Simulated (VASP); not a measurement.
# Pd (Fm-3m) in VASP: single point with r2SCAN0

Aim: the single point of Pd with r2SCAN0.

Everything below comes from runs of VASP 6.6.1. Logs are shortened: lines on timing, memory, paths and dates and some standing lists are left out, and cuts for length are marked.

## (1) The cell of the first run

It takes space group Fm-3m (No. 225, cubic). Conventional cell: a = 3.909 Å, b = 3.909 Å, c = 3.909 Å, α = 90.00°, β = 90.00°, γ = 90.00°. Within 3.6 Å of Pd (site symmetry m-3m) lie 12 Pd at 2.76 Å.

## (2) Single point, r2SCAN0

POSCAR

```
Pd
1.0
    0.0000000000      1.9545567221      1.9545567221
    1.9545567221      0.0000000000      1.9545567221
    1.9545567221      1.9545567221      0.0000000000
Pd
1
Direct
    0.0000000000      0.0000000000      0.0000000000
```

INCAR.step1

```
SYSTEM = Pd
ALGO     = Normal         ! electronic algorithm
EDIFF    = 1E-5           ! SCF threshold, eV
ENCUT    = 520            ! plane-wave cutoff, eV
GGA      = PE             ! functional
ISIF     = 2              ! what is computed and relaxed
ISMEAR   = -1             ! smearing method
KPAR     = 2            
LASPH    = .True.         ! aspherical terms in the spheres
LREAL    = .False.        ! projectors in reciprocal space
LWAVE    = .True.         ! write WAVECAR
NBANDS   = 11             ! bands
NELM     = 60             ! most SCF steps
PREC     = Accurate       ! precision mode
SIGMA    = 0.05           ! smearing width, eV
```

INCAR.step2

```
SYSTEM = Pd
AEXX     = 0.25           ! exact-exchange fraction
ALGO     = Normal         ! electronic algorithm
EDIFF    = 1E-6           ! SCF threshold, eV
ENCUT    = 520            ! plane-wave cutoff, eV
ISIF     = 2              ! what is computed and relaxed
ISMEAR   = -1             ! smearing method
ISTART   = 1            
KPAR     = 2            
LASPH    = .True.         ! aspherical terms in the spheres
LCHARG   = .True.         ! write CHGCAR
LHFCALC  = .True.         ! exact exchange
LMIXTAU  = .True.       
LREAL    = .False.        ! projectors in reciprocal space
LVHAR    = .True.       
LWAVE    = .False.        ! write WAVECAR
METAGGA  = R2SCAN         ! meta-GGA
NBANDS   = 11             ! bands
NELM     = 60             ! most SCF steps
PREC     = Accurate       ! precision mode
PRECFOCK = Normal       
SIGMA    = 0.05           ! smearing width, eV
```

KPOINTS

```
k-points
0
Gamma
  10 10 10
  0 0 0
```

Potentials or basis: VASP PAW PBE potentials, release 64 (Pd).

The run is started by

```bash
> cat potpaw_PBE.64/Pd/POTCAR > POTCAR
> cp INCAR.step1 INCAR
> mpirun -np 2 vasp_std > vasp.out
> cp INCAR.step2 INCAR
> mpirun -np 2 vasp_std > vasp.out
```

OUTCAR:

```text
SYSTEM = Pd
   AEXX = 0.25
   EDIFF = 1E-6
   ENCUT = 520
   ISIF = 2
   ISMEAR = -1
   ISTART = 1
   LASPH = .True.
   LHFCALC = .True.
   LREAL = .False.
   METAGGA = R2SCAN
   NELM = 60
   PREC = Accurate
   PRECFOCK = Normal

 ion  position               nearest neighbor table
   1  0.000  0.000  0.000-

  LATTYP: Found a face centered cubic cell.
 ALAT       =     3.9091134442

  Lattice vectors:

 A1 = (   0.0000000000,   1.9545567221,   1.9545567221)
 A2 = (   1.9545567221,   0.0000000000,   1.9545567221)
 A3 = (   1.9545567221,   1.9545567221,   0.0000000000)

Analysis of symmetry for initial positions (statically):
=====================================================================
 Subroutine PRICEL returns:
 Original cell was already a primitive cell.

 Routine SETGRP: Setting up the symmetry group for a
 face centered cubic supercell.

 Subroutine GETGRP returns: Found 48 space group operations
 (whereof 48 operations were pure point group operations)
 out of a pool of 48 trial point group operations.

The static configuration has the point symmetry O_h .

Analysis of symmetry for dynamics (positions and initial velocities):
=====================================================================
 Subroutine PRICEL returns:
 Original cell was already a primitive cell.

 Routine SETGRP: Setting up the symmetry group for a
 face centered cubic supercell.

 Subroutine GETGRP returns: Found 48 space group operations
 (whereof 48 operations were pure point group operations)
 out of a pool of 48 trial point group operations.

The dynamic configuration has the point symmetry O_h .

 Subroutine INISYM returns: Found 48 space group operations
 (whereof 48 operations are pure point group operations),
 and found     1 'primitive' translations

----------------------------------------------------------------------------------------

                                     Primitive cell

  volume of cell :      14.9340

  direct lattice vectors                    reciprocal lattice vectors
     0.000000000  1.954556722  1.954556722    -0.255812479  0.255812479  0.255812479
     1.954556722  0.000000000  1.954556722     0.255812479 -0.255812479  0.255812479
     1.954556722  1.954556722  0.000000000     0.255812479  0.255812479 -0.255812479

  length of vectors
     2.764160625  2.764160625  2.764160625     0.443080210  0.443080210  0.443080210

  position of ions in fractional coordinates (direct lattice)
     0.000000000  0.000000000  0.000000000

  ion indices of the primitive-cell ions
   primitive index   ion index
                 1           1

----------------------------------------------------------------------------------------

 KPOINTS: k-points

Automatic generation of k-mesh.
 Grid dimensions read from file:
 generate k-points for:   10   10   10

 Generating k-lattice:

  Cartesian coordinates                     Fractional coordinates (reciprocal lattice)
    -0.025581248  0.025581248  0.025581248     0.100000000  0.000000000  0.000000000
     0.025581248 -0.025581248  0.025581248     0.000000000  0.100000000  0.000000000
     0.025581248  0.025581248 -0.025581248     0.000000000  0.000000000  0.100000000

  Length of vectors
     0.044308021  0.044308021  0.044308021

  Shift w.r.t. Gamma in fractional coordinates (k-lattice)
     0.000000000  0.000000000  0.000000000

 Subroutine IBZKPT returns following result:
 ===========================================

 Found     47 irreducible k-points:

 Following reciprocal coordinates:
            Coordinates               Weight
  0.000000  0.000000  0.000000      1.000000
  0.100000  0.000000  0.000000      8.000000
  0.200000  0.000000  0.000000      8.000000
  0.300000  0.000000  0.000000      8.000000
  0.400000  0.000000  0.000000      8.000000
  0.500000  0.000000  0.000000      4.000000
[... 16 lines left out ...]
  0.300000  0.300000  0.000000      6.000000
  0.400000  0.300000  0.000000     24.000000
 [... further k-points ...]
   k-points           NKPTS =     47   k-points in BZ     NKDIM =   1000   number of bands    NBANDS=     11
   number of dos      NEDOS =    301   number of ions     NIONS =      1
   total plane-waves  NPLWV =  13824
   dimension x,y,z NGX =    24 NGY =   24 NGZ =   24
   dimension x,y,z NGXF=    48 NGYF=   48 NGZF=   48
   ions per type =               1
   NGX,Y,Z   is equivalent  to a cutoff of  14.43, 14.43, 14.43 a.u.
   NGXF,Y,Z  is equivalent  to a cutoff of  28.87, 28.87, 28.87 a.u.
 SYSTEM =  Pd
   PREC   = accura    normal or accurate (medium, high low for compatibility)
   ISTART =      1    job   : 0-new  1-cont  2-samecut
   ICHARG =      0    charge: 1-file 2-atom 10-const
   ISPIN  =      1    spin polarized calculation?
   LNONCOLLINEAR =      F non collinear calculations
   LSORBIT =      F    spin-orbit coupling
   LASPH  =      T    aspherical Exc in radial PAW
   ENCUT  =  520.0 eV  38.22 Ry    6.18 a.u.   5.14  5.14  5.14*2*pi/ulx,y,z
   NELM   =     60;   NELMIN=  2; NELMDL=  0     # of ELM steps
   EDIFF  = 0.1E-05   stopping-criterion for ELM
   LREAL  =      F    real-space projection
   EDIFFG = 0.1E-04   stopping-criterion for IOM
   NSW    =      0    number of steps for IOM
   IBRION =     -1    ionic relax: 0-MD 1-quasi-New 2-CG
   NFREE  =      0    steps in history (QN), initial steepest desc. (CG)
   ISIF   =      2    stress and relaxation
   ISYM   =      3    0-nonsym 1-usesym 2-fastsym
   POTIM  = 0.5000    time-step for ionic-motion
   TEBEG  =    0.0;   TEEND  =   0.0 temperature during run
   PSTRESS=    0.0 pullay stress
   NELECT =      10.0000    total number of electrons
   NUPDOWN=      -1.0000    fix difference up-down
   EMIN   =  10.00;   EMAX   =-10.00  energy-range for DOS
   EFERMI =   0.00;   METHOD = LEGACY
   ISMEAR =    -1;   SIGMA  =   0.05  broadening in eV -4-tet -1-fermi 0-gaus
   EFERMI_NEDOS =   21; number of points for ismear=-14 and -15
   IALGO  =     38    algorithm
   IMIX   =      1    mixing-type and parameters
     AMIX     =   0.40;   BMIX     =  1.00
     AMIX_MAG =   1.60;   BMIX_MAG =  1.00
  volume/ion in A,a.u.               =      14.93       100.78
  Fermi-wavevector in a.u.,A,eV,Ry     =   1.432242  2.706546 27.909883  2.051319
  Thomas-Fermi vector in A             =   2.551891
   LORBIT       =      0    0 simple, 1 ext, 2 COOP (PROOUT), +10 PAW based schemes
   METAGGA = R2SCAN    functional components
   LHFCALC =     T    Hartree Fock is set to
   PRECFOCK=normal    Normal, Fast or Accurate (Low or Medium for compatibility)
   ENCUT4O =  -1.0   cutoff for four orbital integrals eV
   NKREDX  =     1    reduce k-point grid by
   NKREDY  =     1    reduce k-point grid by
   NKREDZ  =     1    reduce k-point grid by
   AEXX    =    0.2500 exact exchange contribution
   HFSCREEN=    0.0000 screening length (either q_TF or 0.3 A-1)
   HFSCREENC=   0.0000 screening length for correlation (either q_TF or 0.3 A-1)
   ENCUTFOCK=  -1.0 apply spherical cutoff to Coloumb kernel
   IVDW    =     0    specifies the selected vdW correction
   LEPSILON=     F    determine dielectric tensor
   LRPA    =     F    only Hartree local field effects (RPA)
 non-spin polarized calculation
  energy-cutoff  :      520.00
  volume of cell :       14.93
 maximum number of plane-waves:       411
 NGX is ok and might be reduce to    24
  NGX = 16; NGY = 16; NGZ = 16

 number of electron       9.9999998 magnetization

 Free energy of the ion-electron system (eV)
  ---------------------------------------------------
  ext. energy  EPLUGINS =         0.00000000
  ---------------------------------------------------
  free energy    TOTEN  =       -19.94390574 eV

  energy without entropy =      -19.94151579  energy(sigma->0) =      -19.94271077

 E-fermi :   8.6375     XC(G=0): -10.7956

 val. band max:        8.6357440686   @ k =   0.5000   0.4000   0.1000
 cond. band min:       8.9415939142   @ k =   0.5000   0.3000   0.0000
 fundamental gap:      0.3058498456
 Fermi energy:         8.6375384140

 k-point     1 :       0.0000    0.0000    0.0000
  band No.  band energies     occupation
      1       1.0345      2.00000
      2       5.0728      2.00000
      3       5.0728      2.00000
      4       5.0728      2.00000
      5       6.5937      2.00000
      6       6.5937      2.00000
      7      28.4637      0.00000
      8      33.5098      0.00000
      9      33.5098      0.00000
     10      33.5098      0.00000
     11      38.1636      0.00000

 k-point     2 :       0.1000    0.0000    0.0000
  band No.  band energies     occupation
      1       1.4467      2.00000
      2       4.9618      2.00000
      3       5.2077      2.00000
      4       5.2077      2.00000
      5       6.5504      2.00000
      6       6.5504      2.00000
      7      28.8221      0.00000
      8      31.4250      0.00000
      9      33.9355      0.00000
     10      33.9355      0.00000
     11      38.2297      0.00000

 k-point     3 :       0.2000    0.0000    0.0000
  band No.  band energies     occupation
      1       2.4023      2.00000
      2       4.9957      2.00000
      3       5.3718      2.00000
      4       5.3718      2.00000
      5       6.6760      2.00000
      6       6.6760      2.00000
      7      27.5705      0.00000
      8      29.7528      0.00000
      9      34.9477      0.00000
     10      34.9477      0.00000
     11      37.6292      0.00000

 k-point     4 :       0.3000    0.0000    0.0000
  band No.  band energies     occupation
      1       2.7915      2.00000
      2       5.2181      2.00000
      3       5.2181      2.00000
      4       6.4396      2.00000
      5       7.3025      2.00000
      6       7.3025      2.00000
      7      23.8184      0.00000
      8      29.1275      0.00000
      9      35.0075      0.00000
     10      35.0075      0.00000
     11      37.9381      0.00000
[... 239 lines left out ...]
 k-point    22 :      -0.2000    0.2000    0.0000
  band No.  band energies     occupation
      1       3.9099      2.00000
      2       4.3692      2.00000
      3       5.1348      2.00000
      4       5.9068      2.00000
      5       6.3129      2.00000
      6       9.9816      0.00000
      7      25.5669      0.00000
      8      26.4949      0.00000
      9      32.0639      0.00000
     10      34.7507      0.00000
     11      36.0920      0.00000

 k-point    23 :       0.3000    0.3000    0.0000
  band No.  band energies     occupation
      1       3.0689      2.00000
      2       3.3495      2.00000
      3       7.2286      2.00000
      4       7.2286      2.00000
      5       7.4484      2.00000
      6       7.8003      2.00000
      7      27.9657      0.00000
      8      27.9657      0.00000
      9      28.3314      0.00000
     10      31.8324      0.00000
     11      33.7277      0.00000

 k-point    24 :       0.4000    0.3000    0.0000
  band No.  band energies     occupation
      1       2.9200      2.00000
      2       3.2014      2.00000
      3       6.9666      2.00000
      4       7.1334      2.00000
      5       8.2114      1.99960
      6      10.8287      0.00000
      7      24.8798      0.00000
      8      26.4900      0.00000
      9      26.9145      0.00000
     10      32.3601      0.00000
     11      34.8303      0.00000

 [... further k-points ...]
[... 5 lines left out ...]
  --------------------------------------------------------------------------------------
  -------------------------------------------------------------------------------------
  Total       -0.1310466     -0.1310466     -0.1310466      0.0000000      0.0000000      0.0000000
  in kB      -14.0592245    -14.0592245    -14.0592245      0.0000000      0.0000000      0.0000000
  external PRESSURE =     -14.0592245 kB  Pullay stress =       0.0000000 kB

 VOLUME and BASIS-vectors are now :
 -----------------------------------------------------------------------------
  energy-cutoff  :      520.00
  volume of cell :       14.93
      direct lattice vectors                 reciprocal lattice vectors
     0.000000000  1.954556722  1.954556722    -0.255812479  0.255812479  0.255812479
     1.954556722  0.000000000  1.954556722     0.255812479 -0.255812479  0.255812479
     1.954556722  1.954556722  0.000000000     0.255812479  0.255812479 -0.255812479

 POSITION                                       TOTAL-FORCE (eV/Angst)
 -----------------------------------------------------------------------------------
      0.00000      0.00000      0.00000        -0.000000      0.000000     -0.000000
 -----------------------------------------------------------------------------------
    total drift:                                0.000000      0.000000      0.000000

  FREE ENERGIE OF THE ION-ELECTRON SYSTEM (eV)
  ---------------------------------------------------
  free  energy   TOTEN  =       -19.9439057412 eV

  energy  without entropy=      -19.9415157889  energy(sigma->0) =      -19.94271077
```

Run time: 1.7 h. Hardware: 2 MPI ranks of Intel Xeon Platinum 8259CL at 2.50GHz (Skylake/Cascade Lake), shared host; peak memory 0.17 GiB.

Results:

```
Free energy            : -19.9439 eV
Pressure               : -1.4 GPa
Band gap on the k mesh : zero (bands 5 and 6 overlap by 2.91 eV)
```

Levels at points of the mesh, in eV from the Fermi level:
```csv
k point,band 3,band 4,band 5,band 6,band 7,band 8
"(0.00, 0.00, 0.00)",-3.56,-3.56,-2.04,-2.04,19.83,24.87
"(0.50, 0.00, 0.00)",-3.74,-0.38,-0.38,2.39,9.48,19.14
"(0.50, 0.50, 0.00)",-0.71,0.78,0.78,4.99,13.13,15.72
```

Caveat: the PAW data sets were made with another functional, which shifts forces and pressure a little.

The gap in the log of VASP goes by the Fermi energy; the results here count the filled bands.